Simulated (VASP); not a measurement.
# A VASP study of GaSb (optB86b-vdW): structure first, properties next, part 2 of 2

Aim: relax GaSb, then compute properties on the relaxed cell. The start is a computed cell from the Materials Project.

VASP 6.6.1; optB86b-vdW; plane waves and PAW (Ga_d, Sb).

So far. Step 6 (Total and projected DOS (optB86b-vdW)): The finer mesh and the other smearing move the Fermi level by -0.02 eV from the 6×6×6 run, a small shift, which tests the Fermi level alone. Of the states within 0.3 eV of the Fermi level, the largest shares in the PAW spheres are Sb p 36 % and Ga p 14 %. The rest lies in smaller channels or between the spheres. Step 7 (Vibrations at Γ (optB86b-vdW)): The three acoustic modes lie within 0.2 cm⁻¹ of zero, and all others are real.

### 9. Volume scan with optB86b-vdW

An equation of state needs energies on both sides of the minimum, all on one mesh and cutoff.

Contents of INCAR:

```
SYSTEM = GaSb
PREC = Accurate
ENCUT = 400
EDIFF = 1E-06
NELM = 100
ISMEAR = 0
SIGMA = 0.05
LREAL = .FALSE.
ALGO = Normal
GGA = MK
AGGAC = 0
LUSE_VDW = .TRUE.
PARAM1 = 0.1234
PARAM2 = 1
LASPH = .TRUE.
NBANDS = 15
LORBIT = 11
LWAVE = .FALSE.
LCHARG = .FALSE.
KPAR = 2
ISIF = 2
```

Contents of POSCAR:

```
GaSb
1.0
    0.0000000000      3.0182773635      3.0182773635
    3.0182773635      0.0000000000      3.0182773635
    3.0182773635      3.0182773635      0.0000000000
Ga Sb
1 1
Direct
    0.0000000000      0.0000000000      0.0000000000
    0.7500000000      0.7500000000      0.7500000000
```

Contents of KPOINTS:

```
Automatic mesh
0
Gamma
6 6 6
0 0 0
```

Potentials, in the order of the species: Ga_d and Sb (PBE family, release 64).

Command:

```sh
$ mpirun -np 2 vasp_std
```

Run time: 27 s. Hardware: 2 MPI ranks of AMD EPYC 7R43, shared host; peak memory 0.58 GiB; 51 s of CPU time.

The gap is read on the k-mesh alone, so it is an upper bound where the band edges lie off the mesh. The scan keeps the cell's shape and the fractional positions fixed.

Numbers from this step:

* bands: 15
* irreducible k-points: 16
* free energy (TOTEN): -2.042 eV
* Fermi energy: 5.335 eV
* pressure: 3.304 GPa
* metallic: no
* valence top at k: 0, 0, 0
* conduction bottom at k: 0, 0, 0
* least direct gap at k: 0, 0, 0
* gap on the k-mesh: 0.2391 eV
* least direct gap on the k-mesh: 0.2391 eV

The pressure here is 3.30 GPa.

### 10. Volume scan with optB86b-vdW (run 2)

INCAR is that of step 9.

Contents of POSCAR:

```
GaSb
1.0
    0.0000000000      3.0395335382      3.0395335382
    3.0395335382      0.0000000000      3.0395335382
    3.0395335382      3.0395335382      0.0000000000
Ga Sb
1 1
Direct
    0.0000000000      0.0000000000      0.0000000000
    0.7500000000      0.7500000000      0.7500000000
```

KPOINTS is that of step 9.

Command:

```sh
$ mpirun -np 2 vasp_std
```

Wall time 26 s (2 MPI ranks); peak memory 0.58 GiB.

The gap is under twice the smearing width, so the edge states are partly filled and the run can't tell a small gap from a semimetal.

Numbers from this step:

```yaml
free_energy_toten: -2.063 eV
energy_at_zero_smearing: -2.063 eV
fermi_energy: 5.042 eV
pressure: 2.043 GPa
gap_on_the_k_mesh: 0.08540 eV
least_direct_gap_on_the_k_mesh: 0.08540 eV
```

The pressure falls from 3.30 to 2.04 GPa.

### 11. Volume scan with optB86b-vdW (run 3)

INCAR is that of step 10.

Contents of POSCAR:

```
GaSb
1.0
    0.0000000000      3.0604965009      3.0604965009
    3.0604965009      0.0000000000      3.0604965009
    3.0604965009      3.0604965009      0.0000000000
Ga Sb
1 1
Direct
    0.0000000000      0.0000000000      0.0000000000
    0.7500000000      0.7500000000      0.7500000000
```

KPOINTS is that of step 10.

Command:

```sh
$ mpirun -np 2 vasp_std
```

The job ended after 26 s (2 MPI ranks; peak memory 0.58 GiB).

The pressure falls from 2.04 to 1.03 GPa.

The run ends at a pressure of 1.03 GPa.

### 12. Volume scan with optB86b-vdW (run 4)

INCAR is that of step 11.

Contents of POSCAR:

```
GaSb
1.0
    0.0000000000      3.0811761586      3.0811761586
    3.0811761586      0.0000000000      3.0811761586
    3.0811761586      3.0811761586      0.0000000000
Ga Sb
1 1
Direct
    0.0000000000      0.0000000000      0.0000000000
    0.7500000000      0.7500000000      0.7500000000
```

KPOINTS is that of step 11.

Command:

```sh
$ mpirun -np 2 vasp_std
```

The job ended after 26 s (2 MPI ranks; peak memory 0.58 GiB; 50 s of CPU time).

The pressure falls from 1.03 to 0.00 GPa.

The run ends at a pressure of 0.00 GPa.

### 13. Volume scan with optB86b-vdW (run 5)

INCAR is that of step 12.

Contents of POSCAR:

```
GaSb
1.0
    0.0000000000      3.1015818934      3.1015818934
    3.1015818934      0.0000000000      3.1015818934
    3.1015818934      3.1015818934      0.0000000000
Ga Sb
1 1
Direct
    0.0000000000      0.0000000000      0.0000000000
    0.7500000000      0.7500000000      0.7500000000
```

KPOINTS is that of step 12.

Command:

```sh
$ mpirun -np 2 vasp_std
```

Elapsed: 35 s, on 2 MPI ranks; peak memory 0.63 GiB.

The pressure falls from 0.00 to -0.93 GPa.

The run ends at a pressure of -0.93 GPa.

### 14. Volume scan with optB86b-vdW (run 6)

INCAR is that of step 13.

Contents of POSCAR:

```
GaSb
1.0
    0.0000000000      3.1217225999      3.1217225999
    3.1217225999      0.0000000000      3.1217225999
    3.1217225999      3.1217225999      0.0000000000
Ga Sb
1 1
Direct
    0.0000000000      0.0000000000      0.0000000000
    0.7500000000      0.7500000000      0.7500000000
```

KPOINTS is that of step 13.

Command:

```sh
$ mpirun -np 2 vasp_std
```

Elapsed: 38 s, on 2 MPI ranks; peak memory 0.65 GiB; 72 s of CPU time.

The pressure falls from -0.93 to -1.75 GPa.

The run ends at a pressure of -1.75 GPa.

### 15. Volume scan with optB86b-vdW (run 7)

A prediction first. A parabola through the 6 pressures of evenly scaled cells so far, P = 0.00 -47.8 t +87 t² GPa with t = ln(V/V₁) and V₁ the volume at scale 1, gives -2.50 GPa at t = +0.0583.

INCAR is that of step 14.

Contents of POSCAR:

```
GaSb
1.0
    0.0000000000      3.1416067195      3.1416067195
    3.1416067195      0.0000000000      3.1416067195
    3.1416067195      3.1416067195      0.0000000000
Ga Sb
1 1
Direct
    0.0000000000      0.0000000000      0.0000000000
    0.7500000000      0.7500000000      0.7500000000
```

KPOINTS is that of step 14.

Command:

```sh
$ mpirun -np 2 vasp_std
```

The job ended after 37 s (2 MPI ranks; peak memory 0.64 GiB; 72 s of CPU time).

The pressure falls from -1.75 to -2.48 GPa. The parabola predicted -2.50 GPa, -0.01 GPa off.

### 16. The series together

Times are for 2 MPI ranks of AMD EPYC 7R43, shared host. The runs compared:

```csv
no.,volume scale,energy above the lowest point (meV/atom),pressure (GPa),time,memory (GiB)
1,0.94,18.76,3.304,27 s,0.58
2,0.96,8.59,2.043,26 s,0.58
3,0.98,2.44,1.033,26 s,0.58
4,1,0,-0.002762,26 s,0.58
5,1.02,1.19,-0.9256,35 s,0.63
6,1.04,5.52,-1.747,38 s,0.65
7,1.06,12.7,-2.483,37 s,0.64
```

### 17. Fit for optB86b-vdW

This step: Birch-Murnaghan fit, optB86b-vdW; plane waves and PAW (VASP 6.6.1).

This step runs nothing: it gathers the runs above.

Numbers from this step:

- pressure derivative of the bulk modulus: 3.128
- r.m.s. error of the fit: 3.42e-5 eV/atom
- minimum inside the sampled range: yes
- bulk modulus: 46.99 GPa
- equilibrium volume of the fit: 29.35 Å³/atom

Table of energy above the fitted minimum by volume:

```csv
volume (Å³/atom),energy above the fitted minimum (eV/atom)
27.50,0.0187
28.08,0.00857
28.67,0.00242
29.25,-1.8e-5
29.84,0.00117
30.42,0.00550
31.01,0.0127
```

The fitted volume lies +0.34 % from the relaxed one. At a finite cutoff and mesh the minimum of the energy and the zero of the stress don't quite coincide, and the relaxation stops at a threshold.

### 18. Summary of results

```yaml
relaxed_volume: 29.25 Å³/atom
relaxed_conventional_cell_a_b_c: 6.162, 6.162, 6.162 Å
space_group_after_relaxing_within_0p02_a: F-43m (No. 216)
band_gap: none; the bands touch or overlap by little
dos_at_the_fermi_level: 0 states/eV/cell
highest_zone_centre_mode: 215 cm⁻¹
bulk_modulus_from_the_fit: 47.0 GPa
volume_from_the_fit: 29.4 Å³/atom
```

With optB86b-vdW, GaSb relaxes to 29.25 Å³/atom in space group F-43m (held by the symmetry of the run), has valence and conduction bands that touch or overlap by little (a semimetal, or a small gap that this level closes) and has a bulk modulus of 47.0 GPa. Bands along the symmetry lines (optB86b-vdW): Of the bands kept, 1 crosses the Fermi level on this path. Vibrations at Γ (optB86b-vdW): The highest mode in this list at Γ, 214.6 cm⁻¹, has its largest share on Ga (64 % of the kinetic energy). Spin-orbit coupling is left out, and with elements this heavy it would split and shift bands near the edges, and it can change the kind of a small gap. Modes at Γ alone can't show that the crystal is stable at other wave vectors, and the LO-TO splitting is not included. No search among competing phases was made, and a listed structure need not be the one stable at ambient conditions. All values are for a static lattice at zero temperature.

[Lines on the potential files, build, host, timing and source positions are cut from VASP's logs without a mark.]

[Logs are printed without paths, hosts, clocks, repeated set-up lines and the standing remarks that a program may print on its own settings, such as how far it seeks lower states.]

[Hosts, paths, dates, database ids (printed as entryN), source tags and the programs' standing remarks are cut or masked in the printed files.]

[A measured line is paired with the nearest computed mode of its activity, which favours agreement.]

[In band tables of VASP the shares of atoms and orbitals are scaled to a sum of 1 inside the atoms' spheres.]
